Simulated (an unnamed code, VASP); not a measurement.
# TaCo2: VASP beside the unnamed code

Wanted: the spread between two codes on one cell, functional and k mesh. The two relaxations start from unlike cells of this crystal (the structure described is the unnamed code's start), so only their ends are compared.

Main program and level: unnamed code; plane waves, with VASP 6.6.1 beside it; PBE with D3(BJ).

## 1. The structure

It takes space group Fd-3m (No. 227, cubic). The conventional cell has a = 6.710 Å, b = 6.710 Å, c = 6.710 Å, α = 90.00°, β = 90.00°, γ = 90.00°. Ta has 12 Co at 2.78 Å and 4 Ta at 2.91 Å nearest. Nearest to Co lie 6 Co at 2.37 Å and 6 Ta at 2.78 Å. Farther neighbours are not listed.

## 2. The unnamed code: relaxation of cell and atoms, PBE with D3(BJ)

The unnamed code runs on its default PAW (the set named soft_2) files.

The relaxed volume is the usual yardstick between codes: in a stiff, nearly cubic crystal its relative difference is about their pressure difference at one cell divided by the bulk modulus.

File input.yaml:

```yaml
crystal:
  lattice:
    - [0.0, 3.355, 3.355]
    - [3.355, 0.0, 3.355]
    - [3.355, 3.355, 0.0]
  atoms:
    - { symbol: Ta, position: [0.0, 0.0, 0.0] }
    - { symbol: Ta, position: [0.25, 0.25, 0.25] }
    - { symbol: Co, position: [0.625, 0.625, 0.625], spin: 3.0 }
    - { symbol: Co, position: [0.125, 0.625, 0.625], spin: 3.0 }
    - { symbol: Co, position: [0.625, 0.625, 0.125], spin: 3.0 }
    - { symbol: Co, position: [0.625, 0.125, 0.625], spin: 3.0 }
kpoints:
  mp_grid: { grid: [8, 8, 8] }
hamiltonian:
  xc: pbe
  dispersion: d3bj
scf:
  occupations: { method: gaussian, width: 0.1 }
output:
  forces: true
  stress: true
  eigenvalues: true
  populations: true
magnetization:
  spin_polarized: true
relax:
  adjacent_minimum: "off"
  f_tol: 0.005
  max_steps: 60
  cell: { stress_tol: 0.03 }
```

Run with:

```
$ dft run input.yaml --threads 4 --pin off --max-ram 16384MiB --backend cpu --events-out ev --progress --plain --runs-dir out
```

Numbers of over 12 decimals in the logs are rounded to 6 here.

The program printed:

```text
Engine: dft, x86_64-unknown-linux-gnu
Pseudopotentials: kind: paw
Pseudopotential: Ta, paw, valence charge 13, recommended cutoff 420 eV (normal), Ta.paw
Pseudopotential: Co, paw, valence charge 17, recommended cutoff 420 eV (normal), Co.paw
Functional definition: PBE
  parameter kappa = 0.804
  parameter beta = 0.066725
  exchange = pbe_x(kappa = kappa, mu = beta*pi^2/3)
  correlation = pbe_c(beta = beta)
Crystal: 6 atoms, lattice volume = 75.528 Å³
Basis set: ecut = 420 eV, 1459 PW (Γ), exchange–correlation on 64×64×64 points (8 copies of the dense FFT grid, shifted against one another)
Bands: 64, of which v1, the nominal top of the filled ones, is band 47 counted from 1 (46 counted from 0)
Symmetry: 48 space group operations
Space group: Fd-3m (ITA 227), of the structure as read, at distance tolerance 4.2e-5 Å
Magnetic group: BNS 227.128 (UNI 1630), of the structure as read, at distance tolerance 4.2e-5 Å
k-points: 29 of 512
Non-local potential: Ta, projectors of the file, l = 0: 3, l = 1: 2, l = 2: 2, l = 3: 1
Non-local potential: Co, projectors of the file, l = 0: 3, l = 1: 2, l = 2: 3, l = 3: 1
PAW form: soft (Blöchl's): semilocal exchange-correlation on the pseudo side does not see the compensation charge
PAW one-centre angular grid: Ta, 590 points (default); XC on 64 Gauss nodes
PAW one-centre angular grid: Co, 590 points (default); XC on 64 Gauss nodes
Initial density: superposition of atomic densities (chi_scale 0.1, normalization cell)
Starting moments: Σ|m| = 12 μB on 4 of 6 sites
Initial wavefunctions: pseudopotential atomic-orbital guess
Functional: x = pbe(κ = 0.804, μ = 0.219515), c = pbe(β = 0.066725)
SCF iter   1: F=—  HF=-40370.772975 eV  |F-HF|=—  |Δ(HF+E_count)|=         —  Δρ=9.93e-2 (↑9.93e-2 ↓4.48e-2)  dr2=8.11e0  dr2_m=1.09e0  M=9.444 μB ∫|m|=9.699 μB  β_m=0.30  ethr=3.10e-3  ⟨swp⟩=5.7  Hψ=11330  notcnv=0  defer=42
Mixer restart at iter 1: flushing history
preconditioner: auto → Kerker (q_TF=auto, 2.830 Å⁻¹)  [metal: Δε(μ)=0.011 eV  Ē_g=8.141 eV  σ=0.100 eV  W_gap=0.06  n_scr=26 (ndim 8)  ℏωp=29.0 eV  f_vac=0.000  D(μ)=12.26/eV (n_scr^D=180)]
spin=Collinear: Kerker preconditioning applied to the charge; magnetization (m = ρ↑ − ρ↓) channel mixes plain (no charge-response kernel on spin).
SCF iter   2: F=—  HF=-40367.957139 eV  |F-HF|=—  |Δ(HF+E_count)|=    2.82e0  Δρ=5.30e-2 (↑5.30e-2 ↓4.87e-2)  dr2=1.53e0  dr2_m=1.53e0  M=8.337 μB ∫|m|=8.813 μB  β_m=0.39  ethr=3.10e-3  ⟨swp⟩=2.3  Hψ=6094  notcnv=0  defer=418
SCF iter   3: F=—  HF=-40369.414634 eV  |F-HF|=—  |Δ(HF+E_count)|=    1.46e0  Δρ=6.33e-2 (↑4.41e-2 ↓6.33e-2)  dr2=1.86e0  dr2_m=1.83e0  M=7.283 μB ∫|m|=8.084 μB  β_m=0.35  ethr=1.63e-3  ⟨swp⟩=2.1  Hψ=4282  notcnv=0  defer=418
SCF iter   4: F=—  HF=-40371.119896 eV  |F-HF|=—  |Δ(HF+E_count)|=    1.71e0  Δρ=5.59e-2 (↑3.85e-2 ↓5.59e-2)  dr2=1.36e0  dr2_m=1.45e0  M=6.446 μB ∫|m|=7.456 μB  β_m=0.18  ethr=1.63e-3  ⟨swp⟩=2.1  Hψ=4482  notcnv=0  defer=420
SCF iter   5: F=—  HF=-40371.949604 eV  |F-HF|=—  |Δ(HF+E_count)|=   8.30e-1  Δρ=4.13e-2 (↑4.13e-2 ↓2.28e-2)  dr2=5.46e-1  dr2_m=6.11e-1  M=6.196 μB ∫|m|=7.156 μB  β_m=0.30  ethr=1.45e-3  ⟨swp⟩=2.1  Hψ=4865  notcnv=0  defer=399
SCF iter   6: F=—  HF=-40373.137606 eV  |F-HF|=—  |Δ(HF+E_count)|=    1.19e0  Δρ=3.27e-2 (↑3.27e-2 ↓1.06e-2)  dr2=3.40e-1  dr2_m=2.47e-1  M=4.713 μB ∫|m|=5.991 μB  β_m=0.89  ethr=5.81e-4  ⟨swp⟩=2.6  Hψ=6094  notcnv=0  defer=382
SCF iter   7: F=—  HF=-40373.569223 eV  |F-HF|=—  |Δ(HF+E_count)|=         —  Δρ=6.68e-2 (↑6.68e-2 ↓3.95e-2)  dr2=4.62e-1  dr2_m=1.88e0  M=1.057 μB ∫|m|=2.226 μB  β_m=1.00  ethr=3.62e-4  ⟨swp⟩=2.7  Hψ=6690  notcnv=0  defer=382
Mixer restart at iter 7: flushing history
SCF iter   8: F=—  HF=-40373.749295 eV  |F-HF|=—  |Δ(HF+E_count)|=   1.80e-1  Δρ=9.81e-3 (↑6.97e-3 ↓9.81e-3)  dr2=1.33e-1  dr2_m=6.66e-3  M=1.314 μB ∫|m|=1.960 μB  β_m=0.89  ethr=5.32e-5  ⟨swp⟩=3.1  Hψ=8377  notcnv=0  defer=402
[...]
spin=Collinear: Kerker preconditioning applied to the charge; magnetization (m = ρ↑ − ρ↓) channel mixes plain (no charge-response kernel on spin).
SCF iter   2: F=—  HF=-40373.673591 eV  |F-HF|=—  |Δ(HF+E_count)|=   4.87e-6  Δρ=2.49e-5 (↑2.49e-5 ↓1.67e-5)  dr2=1.59e-7  dr2_m=1.83e-7  M=1.105 μB ∫|m|=1.330 μB  β_m=0.52  ethr=8.98e-9  ⟨swp⟩=2.0  Hψ=4728  notcnv=0
SCF iter   3: F=—  HF=-40373.673591 eV  |F-HF|=—  |Δ(HF+E_count)|=   3.24e-7  Δρ=1.77e-5 (↑8.37e-6 ↓1.77e-5)  dr2=1.44e-7  dr2_m=2.24e-8  M=1.105 μB ∫|m|=1.330 μB  β_m=0.56  ethr=1.69e-10  ⟨swp⟩=2.1  Hψ=6329  notcnv=0
SCF iter   4: F=—  HF=-40373.673591 eV  |F-HF|=—  |Δ(HF+E_count)|=   2.01e-7  Δρ=7.94e-6 (↑7.94e-6 ↓6.79e-6)  dr2=2.03e-7  dr2_m=3.06e-10  M=1.105 μB ∫|m|=1.330 μB  β_m=0.67  ethr=1.53e-10  ⟨swp⟩=2.4  Hψ=5669  notcnv=0
SCF iter   5: F=—  HF=-40373.673591 eV  |F-HF|=—  |Δ(HF+E_count)|=   2.55e-7  Δρ=8.69e-6 (↑4.69e-6 ↓8.69e-6)  dr2=1.42e-7  dr2_m=3.20e-9  M=1.105 μB ∫|m|=1.330 μB  β_m=0.83  ethr=1.53e-10  ⟨swp⟩=2.0  Hψ=4735  notcnv=0
SCF iter   6: F=—  HF=-40373.673592 eV  |F-HF|=—  |Δ(HF+E_count)|=   1.29e-7  Δρ=6.15e-6 (↑9.38e-7 ↓6.15e-6)  dr2=2.66e-8  dr2_m=7.32e-9  M=1.105 μB ∫|m|=1.330 μB  β_m=0.92  ethr=1.51e-10  ⟨swp⟩=2.0  Hψ=4924  notcnv=0
SCF iter   7: F=—  HF=-40373.673592 eV  |F-HF|=—  |Δ(HF+E_count)|=   1.56e-8  Δρ=3.88e-6 (↑2.48e-6 ↓3.88e-6)  dr2=2.76e-8  dr2_m=3.69e-10  M=1.105 μB ∫|m|=1.330 μB  β_m=0.96  ethr=2.83e-11  ⟨swp⟩=1.6  Hψ=4202  notcnv=0
SCF iter   8: F=—  HF=-40373.673592 eV  |F-HF|=—  |Δ(HF+E_count)|=   1.21e-8  Δρ=1.76e-7 (↑1.76e-7 ↓9.64e-8)  dr2=7.02e-11  dr2_m=2.05e-12  M=1.105 μB ∫|m|=1.331 μB  β_m=0.98  ethr=2.83e-11  ⟨swp⟩=2.0  Hψ=5062  notcnv=0
SCF iter   9: F=—  HF=-40373.673592 eV  |F-HF|=—  |Δ(HF+E_count)|=  5.82e-11  Δρ=9.13e-8 (↑5.15e-8 ↓9.13e-8)  dr2=5.13e-12  dr2_m=2.86e-12  M=1.105 μB ∫|m|=1.331 μB  β_m=0.99  ethr=1.00e-12  ⟨swp⟩=1.7  Hψ=4592  notcnv=0
SCF iter  10: F=—  HF=-40373.673592 eV  |F-HF|=—  |Δ(HF+E_count)|=  7.28e-12  Δρ=4.06e-8 (↑1.32e-8 ↓4.06e-8)  dr2=1.70e-12  dr2_m=2.68e-13  M=1.105 μB ∫|m|=1.331 μB  β_m=0.99  ethr=1.00e-12  ⟨swp⟩=1.0  Hψ=3712  notcnv=0
SCF iter  11: F=-40373.673592 eV  HF=-40373.673592 eV  |F-HF|=7.28e-12  |Δ(HF+E_count)|=  7.28e-12  Δρ=6.78e-8 (↑4.55e-8 ↓6.78e-8)  dr2=1.00e-11  dr2_m=1.26e-13  M=1.105 μB ∫|m|=1.331 μB  ethr=1.00e-12  ⟨swp⟩=3.1  Hψ=12094  notcnv=0
SCF 4 converged in 11 iterations: F = -40373.673592 eV  dr2 = 1.00e-11
relax step   4: F+E_penalty+E_count = -40373.67359156 eV  Δ(F+E_penalty+E_count) = +1.167e-3 eV  max|allowed force component| = 2.641e-17 eV/Å  Δτ_max = 0.0000 Å  P = -0.029 GPa  Ω = 73.991 Å³  stress off target by 2.93e-2 GPa  SCF on the basis re-selected at this cell (its energy is not comparable with the rows above)  (11 SCF iters)
basis re-selected at this cell: Δ(F+E_penalty+E_count) = +1.167e-3 eV, ΔP = -0.020 GPa vs the last step (what re-selecting the basis moved, of the pressure what is left beyond the Pulay correction that the steps carried, after the strain that the cell walked since its last selection, with what the two solves' SCF thresholds leave and, on support functions, any second-order correction that the steps lacked; it is no m [...]
SCF converged after 11 iterations
Magnetization: 1.1053 μB (47.5526 up, 46.4474 down)
Absolute magnetization: 1.3307 μB (∫|ρ↑−ρ↓|, with the PAW one-centre terms)
Spin contamination: 0.0308 ħ² per cell (⟨S²⟩ above its minimum at these occupations)
Per-site moments (μB) at R_I (Å): [(-0.033805, 1.139664), (-0.033805, 1.139664), (0.301286, 0.971908), (0.301286, 0.971908), (0.301286, 0.971908), (0.301286, 0.971908)]
Free energy (F): -40373.673592 eV
Harris-Foulkes:  -40373.673592 eV  (|F-HF|=7.28e-12)
Internal energy: -40373.632575 eV  (E = F + TS)
E sigma→0 (E₀):  -40373.653083 eV
Entropy (-TS):   -0.041016 eV (-6.836 meV/atom)
Fermi energy:    20.528758 eV
--- Per-component energies (eV) ---
  E_band       = -1033.750359
  E_kinetic    = 2561.988993
  E_local      = -13533.990742  (includes V_loc(G=0)·N_el)
  E_nonlocal   = 1832.422001
  E_hartree    = 5758.261951
  E_xc         = -1079.813414
  E_vxc        = -1238.148009  (∫ρ·V_xc dr)
  E_paw        = -22847.946345  (= ΣΔE_a)
  E_vpaw       = -2172.546609  (= ΣTr[D̂ρ^β])
  E_aug_tail   = 0.000515  (compensation charges beyond the density's cutoff)
  E_ewald      = -13061.326737
  E_disp       = -3.228798  (pairwise vdW)
  E_smearing   = -0.041016  (= −TS)
  E_closure    = -0.000000  (closes the sum)
  Σ components = -40373.673592   (vs F -40373.673592, Δ=0.00e0)
--- Forces (eV/Å), atoms counted from 1 ---
  atom   1  Ta     0.00000000     0.00000000     0.00000000
  atom   2  Ta    -0.00000000    -0.00000000    -0.00000000
  atom   3  Co     0.00000000    -0.00000000    -0.00000000
  atom   4  Co     0.00000000     0.00000000    -0.00000000
  atom   5  Co     0.00000000    -0.00000000     0.00000000
  atom   6  Co     0.00000000    -0.00000000     0.00000000
  max |Σ_I F_I| component: 1.04e-17 eV/Å
--- Stress (GPa, compression-positive) ---
       -0.029337       0.000000       0.000000
        0.000000      -0.029337       0.000000
        0.000000       0.000000      -0.029337
  P = ⅓ Tr σ = -0.0293 GPa (-0.293 kbar)
--- Band table (eV; the first three rows and the last of 58) ---
  k-point 0 ↑: bands = [... 43 lower, 19.5999, 19.6894, 19.6894, 19.6894, 21.1243, 21.1243, 21.1243, 21.4638, ... 13 higher]
  k-point 1 ↑: bands = [... 43 lower, 19.6428, 19.6797, 19.8502, 19.8502, 20.4959, 21.1243, 21.1244, 21.1244, ... 13 higher]
  k-point 2 ↑: bands = [... 43 lower, 19.6966, 19.6966, 20.0091, 20.1843, 20.1843, 20.8838, 20.8838, 21.1242, ... 13 higher]
  k-point 28 ↓: bands = [... 43 lower, 19.5744, 20.3766, 20.3766, 20.7154, 20.7154, 21.3915, 21.3915, 21.7354, ... 13 higher]
--- Relaxed structure (3 steps of the walk, 3 accepted, 1 SCFs on fresh bases) ---
  F+E_penalty+E_count = -40373.67359156 eV   max|allowed force component| = 2.641e-17 eV/Å   (the final SCF, on the basis selected at the relaxed cell)
  cell:  # Å, volume = 73.9911 Å³
    - [0, 3.332088, 3.332088]
    - [3.332088, 0, 3.332088]
    - [3.332088, 3.332088, 0]
  atoms:
    - { symbol: Ta, position: [0, 0, 0] }
    - { symbol: Ta, position: [0.25, 0.25, 0.25] }
    - { symbol: Co, position: [0.625, 0.625, 0.625] }
    - { symbol: Co, position: [0.125, 0.625, 0.625] }
    - { symbol: Co, position: [0.625, 0.625, 0.125] }
    - { symbol: Co, position: [0.625, 0.125, 0.625] }
--- Löwdin populations: 6 sites ---
  site symbol       q [e]    m [muB]
     0     Ta     13.0077    -0.0353
     1     Ta     13.0077    -0.0353
     2     Co     16.7363     0.2972
     3     Co     16.7363     0.2972
     4     Co     16.7363     0.2972
     5     Co     16.7363     0.2972
  spilling = 0.011055 (of n_electrons = 94.000000)
```

Run time: 18 s. Hardware: 4 threads of AMD EPYC 9R14 (Zen 4), shared host; peak memory 0.68 GiB.

[end of part 1 of 2]

[Lines on the potential files, build, host, timing and source positions are cut from VASP's logs without a mark.]

[Logs are printed without paths, hosts, clocks, repeated set-up lines and the standing remarks that a program may print on its own settings, such as how far it seeks lower states.]

[Hosts, paths, dates, database ids (printed as entryN), source tags and the programs' standing remarks are cut or masked in the printed files.]

[VASP runs that did not converge can be left out without a line of their own.]
